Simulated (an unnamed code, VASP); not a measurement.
# Al8Ga4P12O47 (V_O2) in two plane-wave programs, part 4 of 4

Wanted: the spread between two codes on one cell, functional and k mesh. Of the first pair: The structure shown is the start of the unnamed-code relaxation below; VASP solves that cell, so the two are compared at the walk's first step.

VASP 6.6.1 and the unnamed code.

So far. Step 6 (VASP: single point, PBEsol, start cell, pair 2): The run ends at a pressure of -2.24 GPa, with forces up to 6.0 eV/Å.

## (8) VASP: single point, PBEsol, pair 3

Level of this step: PBEsol; plane waves and PAW (Al, Ga_d, P, O) (VASP).

A single point takes one fixed geometry, so differences don't come from the geometry; what else differs is listed under the comparison.

INCAR

```
SYSTEM = Al8Ga4P12O47
PREC = Accurate
ENCUT = 520
EDIFF = 1E-06
NELM = 120
ISMEAR = -1
SIGMA = 0.01
LREAL = Auto
ALGO = Normal
GGA = PS
NBANDS = 264
LORBIT = 11
LWAVE = .FALSE.
LCHARG = .FALSE.
ISIF = 2
ISYM = 0
LASPH = .TRUE.
GGA_COMPAT = .FALSE.
EFERMI = MIDGAP
KPAR = 4
```

POSCAR

```
Al8Ga4P12O47
1.0
    8.5754128112     -4.9779479945     -0.0427180058
    8.5754128112      4.9779479945     -0.0427180058
   -0.0838676572      0.0000000000     11.0343038487
Al Ga P O
8 4 12 47
Direct
    0.2702630493      0.4986476352      0.1650305826
    0.0006060628      0.2299134052      0.8283408058
    0.2695460417      0.0053155898      0.1658909978
    0.0024575412      0.7252521178      0.8353229909
    0.7526682690      0.5094554813      0.1743369826
    0.5011947282      0.2293487793      0.8317017773
    0.7693777014      0.9989023534      0.1688615978
    0.4985599279      0.7317107895      0.8319555006
    0.2326848034      0.2674885196      0.5020954089
    0.2816502655      0.7285998771      0.4842008560
    0.7348632863      0.2637500495      0.5026779712
    0.7332989769      0.7684735482      0.4966739909
    0.2343782415      0.2686253896      0.9951528990
    0.2667640425      0.9960786533      0.6614807623
    0.4978385660      0.2323390400      0.3331123306
    0.2367134501      0.7652382737      0.0027473272
    0.2613215662      0.5038858600      0.6742551612
    0.4762415818      0.7523016122      0.3329685579
    0.7340914050      0.2665385263      0.0018930345
    0.7723910231      0.9994842365      0.6697095040
    0.9943559370      0.2346055589      0.3333980575
    0.7318486026      0.7663915332      0.0025168886
    0.7661240129      0.5035213634      0.6662995971
    0.0055768588      0.7298283315      0.3324436646
    0.2067020825      0.4515719336      0.5597177937
    0.4417159694      0.3533787195      0.2308929396
    0.3589295141      0.1998359432      0.8966338104
    0.0480887132      0.2938494881      0.4430833609
    0.1411188850      0.0579891323      0.7617935426
    0.2865631581      0.1555083755      0.1015709362
    0.2128561264      0.4245483822      0.0422931683
    0.4179515894      0.3676822656      0.7183326713
    0.3659099523      0.2032949235      0.3726458871
    0.0797257347      0.2950122595      0.9422949532
    0.1277074079      0.0864342363      0.2786368584
    0.2989100281      0.1290034241      0.6257901447
    0.2165706055      0.9362217723      0.5527188412
    0.4486432623      0.8686957929      0.2246169453
    0.3595238085      0.7021183523      0.9028658571
    0.0690533207      0.7873492411      0.4342528289
    0.1390368654      0.5451534998      0.7754829779
    0.2949351331      0.6483747421      0.1077275500
    0.2082527843      0.9230446598      0.0508341887
    0.4196377165      0.8700165533      0.7188056446
    0.0830721738      0.7871656801      0.9505684454
    0.1308527980      0.5741828594      0.2776492186
    0.2773071344      0.6451979989      0.6471822939
    0.7049098809      0.4510916456      0.5568956788
    0.9260696254      0.3622256301      0.2367238186
    0.8554776898      0.2102887759      0.9006013248
    0.5500364303      0.2919909069      0.4435950023
    0.6472401297      0.0576349655      0.7686325062
    0.7942944569      0.1442969938      0.1027398899
    0.7029483513      0.4228931490      0.0547927658
    0.9194405650      0.3691697918      0.7139655612
    0.8698095115      0.1952272130      0.3756522029
    0.5802254529      0.2894871580      0.9489834712
    0.6317481047      0.0792262724      0.2846531986
    0.8029067688      0.1320905468      0.6324984770
    0.7150390175      0.9499300072      0.5569164499
    0.9408865499      0.8509281005      0.2291560474
    0.8555306916      0.7047274621      0.9029196796
    0.5468409788      0.8051839861      0.4401645739
    0.6455921515      0.5597106431      0.7686173983
    0.7869577630      0.6474535241      0.1053791943
    0.7057101248      0.9229041502      0.0519249726
    0.9224114777      0.8659600928      0.7216298998
    0.8766424857      0.6970432249      0.3760433671
    0.5776337490      0.7931479226      0.9481880269
    0.6109488256      0.5900499161      0.2861347487
    0.7964872971      0.6343199415      0.6262619775
```

KPOINTS

```
Points of the shifted mesh
8
Reciprocal
 0.2500000000  0.2500000000  0.2500000000 1
 0.2500000000  0.2500000000  0.7500000000 1
 0.2500000000  0.7500000000  0.2500000000 1
 0.2500000000  0.7500000000  0.7500000000 1
 0.7500000000  0.2500000000  0.2500000000 1
 0.7500000000  0.2500000000  0.7500000000 1
 0.7500000000  0.7500000000  0.2500000000 1
 0.7500000000  0.7500000000  0.7500000000 1
```

Potentials, in the order of the species: Al, Ga_d, P and O (PBE family, release 64).

Run with:

```bash
$ mpirun -np 8 vasp_std
```

Numbers of over 12 decimals in the logs are rounded to 6 here.

What it wrote:

```text
[banner, memory and clock lines left out]
running    8 mpi-ranks, on    1 nodes
[...]
|                                                                             |
|           W    W    AA    RRRRR   N    N  II  N    N   GGGG   !!!           |
|           W    W   A  A   R    R  NN   N  II  NN   N  G    G  !!!           |
|           W    W  A    A  R    R  N N  N  II  N N  N  G       !!!           |
|           W WW W  AAAAAA  RRRRR   N  N N  II  N  N N  G  GGG   !            |
|           WW  WW  A    A  R   R   N   NN  II  N   NN  G    G                |
|           W    W  A    A  R    R  N    N  II  N    N   GGGG   !!!           |
|                                                                             |
|     For optimal performance we recommend to set                             |
|       NCORE = 2 up to number-of-cores-per-socket                            |
|     NCORE specifies how many cores store one orbital (NPAR=cpu/NCORE).      |
|     This setting can greatly improve the performance of VASP for DFT.       |
[...]
|     multi-core architectures or massively parallel machines. Do your        |
|     Unfortunately you need to use the default for GW and RPA                |
|     calculations (for HF NCORE is supported but not extensively tested      |
|     yet).                                                                   |
|                                                                             |

 [... a notice as in an earlier step ...]

 LDA part: xc-table for (Slater+PW92), standard interpolation
 POSCAR, INCAR and KPOINTS ok, starting setup
[...]
entering main loop
       N       E                     dE             d eps       ncg     rms          rms(c)
DAV:   1     0.527518717244E+04    0.52752E+04   -0.18154E+05  4224   0.172E+03
DAV:   2     0.272561220164E+03   -0.50026E+04   -0.46970E+04  5024   0.460E+02
DAV:   3    -0.538228904338E+03   -0.81079E+03   -0.79303E+03  5064   0.204E+02
DAV:   4    -0.599475430137E+03   -0.61247E+02   -0.60742E+02  6184   0.569E+01
[...]
DAV:  17    -0.535218485857E+03    0.22955E-05   -0.49707E-05  5744   0.258E-02    0.925E-03
DAV:  18    -0.535218487302E+03   -0.14452E-05   -0.14669E-05  5096   0.101E-02    0.918E-03
DAV:  19    -0.535218487008E+03    0.29392E-06   -0.73222E-07  3264   0.332E-03
   1 F= -.53521849E+03 E0= -.53521849E+03  d E =0.000000E+00
```

OUTCAR, selected parts (step 8):

```text
 POSITION                                       TOTAL-FORCE (eV/Angst)
 -----------------------------------------------------------------------------------
      6.57989      1.13689      1.78815        -0.193007     -0.180314     -0.478063
      1.90733      1.14148      9.13032        -0.061080      0.149438      0.194091
      2.34314     -1.31533      1.81875         0.029488      1.019139     -0.691661
      6.17035      3.59803      9.18612        -0.105251      0.326565      0.275605
     10.80861     -1.21070      1.86977         0.102590     -0.519352     -0.686690
      6.19496     -1.35323      9.14604        -0.033144     -0.188554      0.291695
     15.14957      1.14256      1.78773         0.117807      0.189260     -0.278620
     10.48031      1.16061      9.12750         0.096477     -0.122602      0.268737
      4.24708      0.17325      5.51891        -0.141137     -0.003975     -0.103385
      8.62270      2.22489      5.29966         0.245402      2.189848      0.847942
      8.52136     -2.34518      5.50404        -0.004709     -0.264086      0.104013
     12.83666      0.17510      5.41630         0.420065     -0.233334      0.475656
      4.23000      0.17048     10.95933        -0.006304      0.081150     -0.157367
     10.77392      3.63049      7.24503         0.705434      0.119217      1.155809
[...]
-----------------------------------------------------------------------------------
    total drift:                                0.000603     -0.006216      0.015177

  FREE ENERGIE OF THE ION-ELECTRON SYSTEM (eV)
  ---------------------------------------------------
  free  energy   TOTEN  =      -535.2184870083 eV

  energy  without entropy=     -535.2184870083  energy(sigma->0) =     -535.21848701

[... 2 further parts left out ...]
[key lines of the parts left out:]
E-fermi :   2.0674
```

The run ends at a pressure of -1.04 GPa, with forces up to 2.5 eV/Å.

## (9) the unnamed code: single point, PBEsol, pair 3

The same cell, functional, mesh and smearing now go to the unnamed code.

The cell is taken from a series of runs on this material, whose earlier steps may have relaxed, scaled, displaced or heated it; both programs get it as it stands.

input.yaml

```yaml
crystal:
  checkpoint: "../qm1_M1.relax.run"
  host: checkpoint
basis:
  ecutwfc: 420
  xc_grid: 2
hamiltonian:
  xc: pbesol
kpoints:
  mp_grid: { grid: [2, 2, 2], shift: [0.5, 0.5, 0.5] }
scf:
  occupations: { method: fermi_dirac, width: 0.01 }
  max_iter: 100
output:
  forces: true
  eigenvalues: true
  charged_corrections: { defect_position: [0.367621, 0.699607, 0.372171] }
checkpoint:
  read: "../qm1_M1.relax.run"
  write: "../qm1_M1.point_neutral.run"
  compress: false
  write_wavefunctions: false
  write_every: 100000
```

Run with:

```bash
$ dft run input.yaml --threads 4 --pin off --max-ram 7536MiB --backend cpu --events-out ev --progress --plain --runs-dir out
```

What it wrote:

```text
Warning: checkpoint.read: spin treatment differs: saved collinear, current unpolarized; the saved charge density seeds this run and the saved magnetisation is not carried: this deck is unpolarised; the saved density holds an absolute magnetisation of 1.1e0 μB; saved orbitals and DFT+U occupations are not carried; the saved PAW projector densities are carried summed over spin
checkpoint.read: the saved state was converged at a total charge of -1 e, and this run's is 0 e: a saved density that it takes is scaled to its electron count
[...]
SCF iter   5: F=—  HF=-54464.563321 eV  |F-HF|=—  |Δ(HF+E_count)|=   2.01e-4  Δρ=6.73e-4  dr2=3.61e-3  ethr=2.18e-6  ⟨swp⟩=3.0  Hψ=1981  notcnv=0  defer=106
[...]
k-point 1: bands = [... 205 lower, 2.3069, 2.3301, 2.3607, 2.4422, 5.1952, 7.8576, 8.1751, 8.5071, ... 29 higher]
  k-point 2: bands = [... 205 lower, 2.3039, 2.3353, 2.3584, 2.4108, 5.2072, 7.9486, 8.1306, 8.5762, ... 29 higher]
  k-point 3: bands = [... 205 lower, 2.3039, 2.3289, 2.3661, 2.4093, 5.2062, 7.9726, 8.1024, 8.5679, ... 29 higher]
```

Wall time 92 s (4 threads of Arm Neoverse V1, shared host); peak memory 4.5 GiB.

## (10) Side by side

Compared:

| quantity | unnamed code | VASP | difference |
| --- | --- | --- | --- |
| gap on the k mesh (eV) | 2.753 | 2.718 | +0.035 |

Forces on 10 of the 71 atoms, those with the largest forces and the largest differences (eV/Å; atoms numbered as in POSCAR):

```csv
atom,"unnamed code x, y, z","VASP x, y, z"
Ga10,"0.236, 2.162, 0.834","0.245, 2.190, 0.848"
P17,"-1.748, -0.955, 0.539","-1.748, -0.975, 0.539"
P18,"1.616, -1.941, 0.264","1.580, -1.935, 0.283"
P24,"-0.877, 0.093, -1.316","-0.905, 0.078, -1.337"
O30,"-0.125, -0.198, 0.225","-0.120, -0.170, 0.187"
O38,"-1.518, -0.342, 1.502","-1.512, -0.341, 1.490"
O40,"1.199, -1.114, 0.766","1.198, -1.134, 0.756"
O47,"1.535, 0.319, -1.942","1.531, 0.313, -1.954"
O63,"-1.164, 0.581, -0.630","-1.132, 0.547, -0.608"
O65,"-0.141, 0.009, 0.259","-0.138, 0.038, 0.229"
```

The forces differ by 18 meV/Å r.m.s., which is 3.7 % of the r.m.s. force of 0.481 eV/Å (both taken over all components). A gap on the mesh is an upper bound, since the band edges may lie between its points.

## (11) Outcome

| Property | Result |
| --- | --- |
| r.m.s. force difference (single point, PBEsol, start cell, pair 1) | 2.3 % of the r.m.s. force |
| r.m.s. force difference (single point, PBEsol, start cell, pair 2) | 3.1 % of the r.m.s. force |
| r.m.s. force difference (single point, PBEsol, pair 3) | 3.7 % of the r.m.s. force |

What this shows: The r.m.s. force difference is 3.7 % of the r.m.s. force (single point, PBEsol, pair 3), beyond the 3 % picked in this series as the mark of a large difference. What causes the difference of the single point, PBEsol, start cell, pair 2 pair stays open here. What causes the difference of the single point, PBEsol, pair 3 pair stays open here. 4 further pairs of this series are not shown here. Such differences can come from data sets, numerical settings and the points named under the comparisons, not from the functional's error against experiment.

[Lines on the potential files, build, host, timing and source positions are cut from VASP's logs without a mark.]

[Logs are printed without paths, hosts, clocks, repeated set-up lines and the standing remarks that a program may print on its own settings, such as how far it seeks lower states.]

[Hosts, paths, dates, database ids (printed as entryN), source tags and the programs' standing remarks are cut or masked in the printed files.]

[VASP runs that did not converge can be left out without a line of their own.]
